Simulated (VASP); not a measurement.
# SiNi: structure and properties in VASP, part 4 of 8

How well does PBE + U reproduce what experiment finds for SiNi? The cell is relaxed first, and properties follow on it. The start is a cell from a database of measured crystal structures.

VASP 6.6.1; PBE, DFT+U (Ni d 4 eV), spin-polarised from a ferromagnetic start; plane waves and PAW (Si, Ni).

Still holding for the runs below: The k-mesh is coarse for a metal. A U on the itinerant d states of such a compound is hard to justify; it moves the bands at the Fermi level.

So far. Step 2 (Full relaxation (PBE + U)): It ends with a largest force of 0.009 eV/Å and a pressure of -0.08 GPa. The volume lies -2.6 % from that of the database's start, which holds the thermal and zero-point expansion of its experiment. Step 3 (Second relaxation): It ends with a largest force of 0.008 eV/Å and a pressure of 0.05 GPa. The volume moved by only 0.09 %, so the volume is settled. The relaxed cell has a, b, c = 5.096, 3.329, 5.552 Å (conventional setting).

## (4) Single point with fields (PBE + U)

A single point on the relaxed cell gives a clean self-consistent state, with density, ELF and potential written out.

INCAR

```
SYSTEM = SiNi
PREC = Accurate
ENCUT = 400
EDIFF = 1E-06
NELM = 100
ISMEAR = 0
SIGMA = 0.05
LREAL = .FALSE.
ALGO = Normal
GGA = PE
NBANDS = 43
ISPIN = 2
MAGMOM = 0 0 0 0 1 1 1 1
LDAU = .TRUE.
LDAUTYPE = 2
LDAUL = -1 2
LDAUU = 0 4
LDAUJ = 0 0
LDAUPRINT = 1
LASPH = .TRUE.
LMAXMIX = 4
LORBIT = 11
LWAVE = .FALSE.
LCHARG = .TRUE.
ISIF = 2
LELF = .TRUE.
LVHAR = .TRUE.
```

POSCAR

```
SiNi
1.0
    5.0957306510      0.0000000000      0.0000000000
    0.0000000000      3.3289699023      0.0000000000
    0.0000000000      0.0000000000      5.5518932341
Si Ni
4 4
Direct
    0.3196846289      0.7500000000      0.0846332102
    0.1803153711      0.2500000000      0.5846332102
    0.8196846289      0.7500000000      0.4153667898
    0.6803153711      0.2500000000      0.9153667898
    0.0089896361      0.2500000000      0.1884741012
    0.4910103639      0.7500000000      0.6884741012
    0.5089896361      0.2500000000      0.3115258988
    0.9910103639      0.7500000000      0.8115258988
```

KPOINTS

```
Automatic mesh
0
Gamma
5 7 4
0 0 0
```

The projector-augmented-wave data sets are Si and Ni (PBE family, release 64).

Launch:

```sh
> mpirun -np 4 vasp_std
```

Output:

```text
[banner, memory and clock lines left out]
running    4 mpi-ranks, on    1 nodes
 distrk:  each k-point on    4 cores,    1 groups
 distr:  one band on    1 cores,    4 groups

 POSCAR found type information on POSCAR SiNi
 POSCAR found :  2 types and       8 ions
 LDA part: xc-table for (Slater+PW92), standard interpolation
|                                                                             |
|           W    W    AA    RRRRR   N    N  II  N    N   GGGG   !!!           |
|           W    W   A  A   R    R  NN   N  II  NN   N  G    G  !!!           |
|           W    W  A    A  R    R  N N  N  II  N N  N  G       !!!           |
|           W WW W  AAAAAA  RRRRR   N  N N  II  N  N N  G  GGG   !            |
|           WW  WW  A    A  R   R   N   NN  II  N   NN  G    G                |
|           W    W  A    A  R    R  N    N  II  N    N   GGGG   !!!           |
|                                                                             |
|     The number of bands has been changed from the values supplied in        |
|     The orbitals not found in the WAVECAR file will be initialized with     |
|     random numbers, which is usually adequate. For correlated               |
|     calculations, however, you should redo the groundstate calculation.     |
|     I found NBANDS = 43. Now, NBANDS = 44.                                  |
|                                                                             |

 POSCAR, INCAR and KPOINTS ok, starting setup
 FFT: planning ... GRIDC
 FFT: planning ... GRID_SOFT
 FFT: planning ... GRID
 WAVECAR not read
 entering main loop
       N       E                     dE             d eps       ncg     rms          rms(c)
DAV:   1     0.345192342173E+03    0.34519E+03   -0.19938E+04  6336   0.125E+03
DAV:   2    -0.877081212288E+01   -0.35396E+03   -0.33193E+03  6364   0.294E+02
DAV:   3    -0.400827457306E+02   -0.31312E+02   -0.30185E+02  7000   0.104E+02
DAV:   4    -0.408878629497E+02   -0.80512E+00   -0.80141E+00  7492   0.163E+01
DAV:   5    -0.409079060198E+02   -0.20043E-01   -0.20038E-01  7456   0.236E+00    0.249E+01
DAV:   6    -0.453115427921E+02   -0.44036E+01   -0.47709E+01  7328   0.108E+02    0.240E+01
DAV:   7    -0.379187527679E+02    0.73928E+01   -0.20587E+01  7404   0.716E+01    0.526E+00
DAV:   8    -0.380160683738E+02   -0.97316E-01   -0.14646E+00  8464   0.819E+00    0.336E+00
DAV:   9    -0.379626424583E+02    0.53426E-01   -0.19093E-01  7592   0.528E+00    0.108E+00
DAV:  10    -0.379655992904E+02   -0.29568E-02   -0.19001E-02  8988   0.148E+00    0.494E-01
DAV:  11    -0.379663716990E+02   -0.77241E-03   -0.37950E-03  8408   0.449E-01    0.226E-01
DAV:  12    -0.379667047240E+02   -0.33303E-03   -0.12667E-03  7876   0.465E-01    0.121E-01
DAV:  13    -0.379668161362E+02   -0.11141E-03   -0.31930E-04  7328   0.233E-01    0.325E-02
DAV:  14    -0.379668178164E+02   -0.16802E-05   -0.53366E-05  7336   0.639E-02    0.159E-02
DAV:  15    -0.379668177720E+02    0.44410E-07   -0.27860E-06  5240   0.148E-02
   1 F= -.37966818E+02 E0= -.37966804E+02  d E =-.283569E-04  mag=    -0.0004
```

Wall time 33 s (4 MPI ranks of AMD EPYC 9R45, shared host); peak memory 0.55 GiB; 1.9 min of CPU time.

Parts of OUTCAR (step 4):

```text
  LATTYP: Found a simple orthorhombic cell.
 ALAT       =     3.3289699023
 B/A-ratio  =     1.5307229565
 C/A-ratio  =     1.6677511053

 Found     36 irreducible k-points:

   k-points           NKPTS =     36   k-points in BZ     NKDIM =     36   number of bands    NBANDS=     44

   ENCUT  =  400.0 eV  29.40 Ry    5.42 a.u.   8.31  5.43  9.05*2*pi/ulx,y,z

   NELECT =      56.0000    total number of electrons

atom =   5  type =  2  l = 2

 onsite density matrix

spin component  1

  0.8657  0.0309  0.0000  0.0000  0.0000
  0.0309  0.8356  0.0000 -0.0000  0.0000
  0.0000  0.0000  0.8817 -0.0206  0.0167
  0.0000 -0.0000 -0.0206  0.8756 -0.0176
  0.0000  0.0000  0.0167 -0.0176  0.8909

spin component  2

  0.8657  0.0309  0.0000  0.0000  0.0000
  0.0309  0.8355  0.0000 -0.0000  0.0000
  0.0000  0.0000  0.8817 -0.0206  0.0167
  0.0000 -0.0000 -0.0206  0.8756 -0.0175
  0.0000  0.0000  0.0167 -0.0175  0.8909

 occupancies and eigenvectors

  o =  0.8162  v =  0.0000  0.0000  0.0000  0.0000  0.0000 -0.5299  0.8481  0.0000  0.0000  0.0000      0.0000  0.0000  0.0000  0.0000  0.0000  0.0000  0.0000  0.0000  0.0000  0.0000
  o =  0.8163  v = -0.5301  0.8479  0.0000  0.0000  0.0000  0.0000  0.0000  0.0000  0.0000  0.0000      0.0000  0.0000  0.0000  0.0000  0.0000  0.0000  0.0000  0.0000  0.0000  0.0000
  o =  0.8576  v =  0.0000  0.0000  0.0000  0.0000  0.0000  0.0000 -0.0000  0.5942  0.7953  0.1202      0.0000  0.0000  0.0000  0.0000  0.0000  0.0000  0.0000  0.0000  0.0000  0.0000
  o =  0.8576  v =  0.0000 -0.0000  0.5924  0.7962  0.1226  0.0000  0.0000  0.0000  0.0000  0.0000      0.0000  0.0000  0.0000  0.0000  0.0000  0.0000  0.0000  0.0000  0.0000  0.0000
  o =  0.8709  v =  0.0000  0.0000  0.0000  0.0000  0.0000  0.0000  0.0000  0.5738 -0.3144 -0.7562      0.0000  0.0000  0.0000  0.0000  0.0000  0.0000  0.0000  0.0000  0.0000  0.0000
  o =  0.8710  v =  0.0000  0.0000  0.5758 -0.3120 -0.7558  0.0000  0.0000  0.0000  0.0000  0.0000      0.0000  0.0000  0.0000  0.0000  0.0000  0.0000  0.0000  0.0000  0.0000  0.0000
  o =  0.8850  v =  0.0000  0.0000  0.0000  0.0000  0.0000 -0.8481 -0.5299 -0.0000 -0.0000 -0.0000      0.0000  0.0000  0.0000  0.0000  0.0000  0.0000  0.0000  0.0000  0.0000  0.0000
  o =  0.8850  v = -0.8479 -0.5301 -0.0000 -0.0000 -0.0000  0.0000  0.0000  0.0000  0.0000  0.0000      0.0000  0.0000  0.0000  0.0000  0.0000  0.0000  0.0000  0.0000  0.0000  0.0000
  o =  0.9197  v =  0.0000  0.0000  0.0000  0.0000  0.0000  0.0000 -0.0000  0.5636 -0.5184  0.6432      0.0000  0.0000  0.0000  0.0000  0.0000  0.0000  0.0000  0.0000  0.0000  0.0000
  o =  0.9197  v =  0.0000 -0.0000  0.5635 -0.5183  0.6433  0.0000  0.0000  0.0000  0.0000  0.0000      0.0000  0.0000  0.0000  0.0000  0.0000  0.0000  0.0000  0.0000  0.0000  0.0000

atom =   6  type =  2  l = 2

 onsite density matrix

spin component  1

  0.8657 -0.0309  0.0000  0.0000  0.0000
 -0.0309  0.8356 -0.0000 -0.0000  0.0000
  0.0000 -0.0000  0.8817  0.0206  0.0167
  0.0000 -0.0000  0.0206  0.8756  0.0176
  0.0000  0.0000  0.0167  0.0176  0.8909

spin component  2

  0.8657 -0.0309  0.0000  0.0000  0.0000
 -0.0309  0.8355 -0.0000 -0.0000  0.0000
  0.0000 -0.0000  0.8817  0.0206  0.0167
  0.0000 -0.0000  0.0206  0.8756  0.0175
  0.0000  0.0000  0.0167  0.0175  0.8909

 occupancies and eigenvectors

  o =  0.8162  v =  0.0000  0.0000  0.0000  0.0000  0.0000  0.5299  0.8481 -0.0000 -0.0000 -0.0000      0.0000  0.0000  0.0000  0.0000  0.0000  0.0000  0.0000  0.0000  0.0000  0.0000
  o =  0.8163  v =  0.5301  0.8479 -0.0000 -0.0000 -0.0000  0.0000  0.0000  0.0000  0.0000  0.0000      0.0000  0.0000  0.0000  0.0000  0.0000  0.0000  0.0000  0.0000  0.0000  0.0000
  o =  0.8576  v =  0.0000  0.0000  0.0000  0.0000  0.0000  0.0000 -0.0000 -0.5942  0.7953 -0.1202      0.0000  0.0000  0.0000  0.0000  0.0000  0.0000  0.0000  0.0000  0.0000  0.0000
  o =  0.8576  v =  0.0000 -0.0000 -0.5924  0.7962 -0.1226  0.0000  0.0000  0.0000  0.0000  0.0000      0.0000  0.0000  0.0000  0.0000  0.0000  0.0000  0.0000  0.0000  0.0000  0.0000
  o =  0.8709  v =  0.0000  0.0000  0.0000  0.0000  0.0000  0.0000 -0.0000  0.5738  0.3144 -0.7562      0.0000  0.0000  0.0000  0.0000  0.0000  0.0000  0.0000  0.0000  0.0000  0.0000
  o =  0.8710  v =  0.0000 -0.0000  0.5758  0.3120 -0.7558  0.0000  0.0000  0.0000  0.0000  0.0000      0.0000  0.0000  0.0000  0.0000  0.0000  0.0000  0.0000  0.0000  0.0000  0.0000
  o =  0.8850  v =  0.0000  0.0000  0.0000  0.0000  0.0000 -0.8481  0.5299 -0.0000 -0.0000 -0.0000      0.0000  0.0000  0.0000  0.0000  0.0000  0.0000  0.0000  0.0000  0.0000  0.0000
  o =  0.8850  v = -0.8479  0.5301 -0.0000 -0.0000 -0.0000  0.0000  0.0000  0.0000  0.0000  0.0000      0.0000  0.0000  0.0000  0.0000  0.0000  0.0000  0.0000  0.0000  0.0000  0.0000
  o =  0.9197  v =  0.0000  0.0000  0.0000  0.0000  0.0000  0.0000  0.0000  0.5636  0.5184  0.6432      0.0000  0.0000  0.0000  0.0000  0.0000  0.0000  0.0000  0.0000  0.0000  0.0000
  o =  0.9197  v =  0.0000  0.0000  0.5635  0.5183  0.6433  0.0000  0.0000  0.0000  0.0000  0.0000      0.0000  0.0000  0.0000  0.0000  0.0000  0.0000  0.0000  0.0000  0.0000  0.0000

atom =   7  type =  2  l = 2

 onsite density matrix

spin component  1

  0.8657 -0.0309  0.0000  0.0000 -0.0000
 -0.0309  0.8356 -0.0000 -0.0000 -0.0000
  0.0000 -0.0000  0.8817  0.0206  0.0167
[...]
0.0000 -0.0000 -0.0206  0.8756 -0.0176
 -0.0000  0.0000  0.0167 -0.0176  0.8909

spin component  2

  0.8657  0.0309 -0.0000  0.0000 -0.0000
  0.0309  0.8355 -0.0000 -0.0000  0.0000
 -0.0000 -0.0000  0.8817 -0.0206  0.0167
  0.0000 -0.0000 -0.0206  0.8756 -0.0175
 -0.0000  0.0000  0.0167 -0.0175  0.8909

 occupancies and eigenvectors

  o =  0.8162  v =  0.0000  0.0000  0.0000  0.0000  0.0000 -0.5299  0.8481 -0.0000  0.0000 -0.0000      0.0000  0.0000  0.0000  0.0000  0.0000  0.0000  0.0000  0.0000  0.0000  0.0000
  o =  0.8163  v = -0.5301  0.8479 -0.0000  0.0000 -0.0000  0.0000  0.0000  0.0000  0.0000  0.0000      0.0000  0.0000  0.0000  0.0000  0.0000  0.0000  0.0000  0.0000  0.0000  0.0000
  o =  0.8576  v =  0.0000  0.0000  0.0000  0.0000  0.0000  0.0000  0.0000  0.5942  0.7953  0.1202      0.0000  0.0000  0.0000  0.0000  0.0000  0.0000  0.0000  0.0000  0.0000  0.0000
  o =  0.8576  v =  0.0000  0.0000  0.5924  0.7962  0.1226  0.0000  0.0000  0.0000  0.0000  0.0000      0.0000  0.0000  0.0000  0.0000  0.0000  0.0000  0.0000  0.0000  0.0000  0.0000
  o =  0.8709  v =  0.0000  0.0000  0.0000  0.0000  0.0000  0.0000  0.0000  0.5738 -0.3144 -0.7562      0.0000  0.0000  0.0000  0.0000  0.0000  0.0000  0.0000  0.0000  0.0000  0.0000
  o =  0.8710  v =  0.0000  0.0000  0.5758 -0.3120 -0.7558  0.0000  0.0000  0.0000  0.0000  0.0000      0.0000  0.0000  0.0000  0.0000  0.0000  0.0000  0.0000  0.0000  0.0000  0.0000
  o =  0.8850  v =  0.0000  0.0000  0.0000  0.0000  0.0000 -0.8481 -0.5299  0.0000 -0.0000  0.0000      0.0000  0.0000  0.0000  0.0000  0.0000  0.0000  0.0000  0.0000  0.0000  0.0000
  o =  0.8850  v = -0.8479 -0.5301  0.0000 -0.0000  0.0000  0.0000  0.0000  0.0000  0.0000  0.0000      0.0000  0.0000  0.0000  0.0000  0.0000  0.0000  0.0000  0.0000  0.0000  0.0000
  o =  0.9197  v =  0.0000  0.0000  0.0000  0.0000  0.0000  0.0000  0.0000  0.5636 -0.5184  0.6432      0.0000  0.0000  0.0000  0.0000  0.0000  0.0000  0.0000  0.0000  0.0000  0.0000
  o =  0.9197  v =  0.0000  0.0000  0.5635 -0.5183  0.6433  0.0000  0.0000  0.0000  0.0000  0.0000      0.0000  0.0000  0.0000  0.0000  0.0000  0.0000  0.0000  0.0000  0.0000  0.0000

 E-fermi :  10.4896

 spin component 1
 k-point     1 :       0.0000    0.0000    0.0000
  band No.  band energies     occupation
    ...
     24       8.0919      1.00000
     25       8.5229      1.00000
     26       9.1201      1.00000
     27       9.3454      1.00000
     28       9.6215      1.00000
     29      11.1653      0.00000
     30      11.7604      0.00000
     31      14.0755      0.00000
     32      14.7040      0.00000
     33      14.7107      0.00000
    ...

 k-point     2 :       0.2000    0.0000    0.0000
  band No.  band energies     occupation
    ...
     24       8.1483      1.00000
     25       8.3151      1.00000
     26       8.7769      1.00000
     27       9.5263      1.00000
     28      10.1059      1.00000
     29      12.2926      0.00000
     30      12.3181      0.00000
     31      13.6414      0.00000
     32      14.6989      0.00000
     33      14.9255      0.00000
    ...

 k-point     3 :       0.4000    0.0000    0.0000
  band No.  band energies     occupation
    ...
     22       7.8206      1.00000
     23       8.1113      1.00000
     24       8.1264      1.00000
     25       8.1525      1.00000
     26       8.3027      1.00000
     27      10.7330      0.00000
     28      11.1707      0.00000
     29      12.4636      0.00000
     30      12.5076      0.00000
     31      14.2612      0.00000
    ...

 k-point     4 :       0.0000    0.1429    0.0000
  band No.  band energies     occupation
    ...
     24       8.1701      1.00000
     25       8.7680      1.00000
     26       9.0195      1.00000
     27       9.1471      1.00000
     28       9.5127      1.00000
     29      11.1508      0.00000
     30      11.9594      0.00000
     31      12.2760      0.00000
     32      13.1680      0.00000
     33      14.4104      0.00000
    ...

  Total        0.0283012      0.0437987      0.0094793     -0.0000000      0.0000000      0.0000000
  in kB        0.4814570      0.7450996      0.1612609     -0.0000000      0.0000000      0.0000000
  external PRESSURE =       0.4626058 kB  Pullay stress =       0.0000000 kB

  energy-cutoff  :      400.00
  volume of cell :       94.18
      direct lattice vectors                 reciprocal lattice vectors
     5.095730651  0.000000000  0.000000000     0.196242711  0.000000000  0.000000000
     0.000000000  3.328969902  0.000000000     0.000000000  0.300393224  0.000000000
     0.000000000  0.000000000  5.551893234     0.000000000  0.000000000  0.180118737

 POSITION                                       TOTAL-FORCE (eV/Angst)
 -----------------------------------------------------------------------------------
      1.62903      2.49673      0.46987         0.005450     -0.000000      0.006212
      0.91884      0.83224      3.24582        -0.005450      0.000000      0.006212
      4.17689      2.49673      2.30607         0.005450      0.000000     -0.006212
      3.46670      0.83224      5.08202        -0.005450      0.000000     -0.006212
      0.04581      0.83224      1.04639        -0.001012     -0.000000     -0.004787
      2.50206      2.49673      3.82233         0.001012     -0.000000     -0.004787
      2.59367      0.83224      1.72956        -0.001012     -0.000000      0.004787
      5.04992      2.49673      4.50551         0.001012      0.000000      0.004787
 -----------------------------------------------------------------------------------
    total drift:                                0.000000      0.000000     -0.000000

  FREE ENERGIE OF THE ION-ELECTRON SYSTEM (eV)
  ---------------------------------------------------
  free  energy   TOTEN  =       -37.9668177720 eV

  energy  without entropy=      -37.9667894151  energy(sigma->0) =      -37.96680359

 magnetization (x)
# of ion       s       p       d       tot
------------------------------------------
    1        0.000  -0.000   0.000  -0.000
    2        0.000  -0.000   0.000  -0.000
    3        0.000  -0.000   0.000  -0.000
    4        0.000  -0.000   0.000  -0.000
    5       -0.000  -0.000   0.000   0.000
    6       -0.000  -0.000   0.000   0.000
    7       -0.000  -0.000   0.000   0.000
    8       -0.000  -0.000   0.000   0.000
--------------------------------------------------
tot          0.000  -0.000   0.000   0.000

[... 6 parts as in an earlier step ...]

[... 9 further parts left out ...]
```

With spin, VASP writes an ELF for each channel.

This step gave:

```yaml
scf_cycles: 15
bands: 44
pressure: 0.04626 GPa
```

Valence electrons inside each PAW sphere by angular momentum. Sphere charges, by row:

| atom | s (e) | p (e) | d (e) | tot (e) |
| --- | --- | --- | --- | --- |
| Si1 | 0.764 | 0.848 | 0 | 1.612 |
| Si2 | 0.764 | 0.848 | 0 | 1.612 |
| Si3 | 0.764 | 0.848 | 0 | 1.612 |
| Si4 | 0.764 | 0.848 | 0 | 1.612 |
| Ni5 | 0.497 | 0.639 | 8.663 | 9.799 |
| Ni6 | 0.497 | 0.639 | 8.663 | 9.799 |
| Ni7 | 0.497 | 0.639 | 8.663 | 9.799 |
| Ni8 | 0.497 | 0.639 | 8.663 | 9.799 |

ELF of up spins in the ac plane at fractional y = 0.250, with atoms of Si and Ni within 0.2 Å of it. It is the smooth field of the valence electrons, not physical close to the nuclei.

Values, 15 rows by 14 columns, each cell a mean:
```
0.24 0.18 0.15 0.10 0.08 0.14 0.34 0.50 0.34 0.14 0.26 0.61 0.67 0.43
0.26 0.20 0.16 0.11 0.08 0.14 0.35 0.53 0.37 0.16 0.23 0.55 0.63 0.43
0.31 0.35 0.35 0.27 0.20 0.21 0.36 0.59 0.59 0.43 0.40 0.54 0.51 0.36
0.48 0.58 0.54 0.47 0.42 0.35 0.34 0.47 0.57 0.54 0.46 0.42 0.34 0.34
0.59 0.59 0.42 0.39 0.54 0.52 0.36 0.31 0.35 0.34 0.26 0.19 0.21 0.36
0.53 0.37 0.16 0.22 0.55 0.63 0.43 0.26 0.20 0.16 0.10 0.08 0.14 0.35
0.51 0.35 0.15 0.27 0.62 0.66 0.42 0.24 0.18 0.15 0.10 0.08 0.14 0.34
0.60 0.64 0.55 0.59 0.69 0.51 0.27 0.19 0.19 0.19 0.19 0.17 0.22 0.38
0.47 0.62 0.68 0.66 0.53 0.32 0.13 0.07 0.15 0.22 0.25 0.28 0.29 0.34
0.27 0.33 0.40 0.45 0.32 0.18 0.02 0.00 0.04 0.18 0.25 0.30 0.25 0.24
0.07 0.12 0.21 0.27 0.24 0.15 0.02 0.00 0.03 0.16 0.24 0.25 0.20 0.11
0.00 0.03 0.16 0.24 0.26 0.20 0.12 0.08 0.13 0.21 0.28 0.24 0.14 0.02
0.00 0.04 0.18 0.25 0.30 0.25 0.24 0.28 0.34 0.41 0.46 0.33 0.18 0.02
0.08 0.15 0.22 0.25 0.28 0.29 0.34 0.48 0.62 0.68 0.67 0.54 0.33 0.14
0.19 0.19 0.19 0.18 0.17 0.22 0.38 0.60 0.64 0.54 0.59 0.69 0.52 0.27
```
Columns run along a (5.1 Å), rows up along c (5.6 Å). Atoms in or near the plane, at fractional coordinates: Si at (0.18, 0.58), Si at (0.68, 0.92), Ni at (0.01, 0.19), Ni at (0.51, 0.31).

Electrostatic potential energy in the ac plane at fractional y = 0.250, with atoms of Si and Ni within 0.2 Å of it. With pseudopotentials it is smooth inside the atoms' cores, unlike the true potential.

Ten even steps from '0' (-93 eV) to '9' (3 eV), each cell a mean:
```
99999998300589
99999998300599
99999998644799
99889999988999
86447999999999
83005899999999
83005899999999
86457999999999
99889865799999
89999720389999
46899720389986
03899864689972
03899998999972
57999999988986
99999998645799
```
Columns run along a (5.1 Å; values clipped at the 3rd and 97th percentile), rows up along c (5.6 Å). Atoms in or near the plane, at fractional coordinates: Si at (0.18, 0.58), Si at (0.68, 0.92), Ni at (0.01, 0.19), Ni at (0.51, 0.31).

Valence density in the ac plane at fractional y = 0.250, with atoms of Si and Ni within 0.2 Å of it. It is the smooth field of the valence electrons, not physical close to the nuclei.

Ten steps, logarithmic in the rise over the least value, from '0' (0 e/Å³) to '9' (11 e/Å³), each cell a mean:
```
21111122201332
11111122201332
22211122322222
22222222222222
23222222221112
22013321111112
22013322111112
33333333221112
33333467632222
43323589852233
76323599852247
98522467632359
98522234332358
75322223333346
32211123333333
```
Columns run along a (5.1 Å), rows up along c (5.6 Å). Atoms in or near the plane, at fractional coordinates: Si at (0.18, 0.58), Si at (0.68, 0.92), Ni at (0.01, 0.19), Ni at (0.51, 0.31).

In this run the pressure is 0.05 GPa, small enough to go on.

(Continued in part 5 of 8.)

[Lines on the potential files, build, host, timing and source positions are cut from VASP's logs without a mark.]

[Logs are printed without paths, hosts, clocks, repeated set-up lines and the standing remarks that a program may print on its own settings, such as how far it seeks lower states.]

[Hosts, paths, dates, database ids (printed as entryN), source tags and the programs' standing remarks are cut or masked in the printed files.]

[A measured line is paired with the nearest computed mode of its activity, which favours agreement.]

[In band tables of VASP the shares of atoms and orbitals are scaled to a sum of 1 inside the atoms' spheres.]
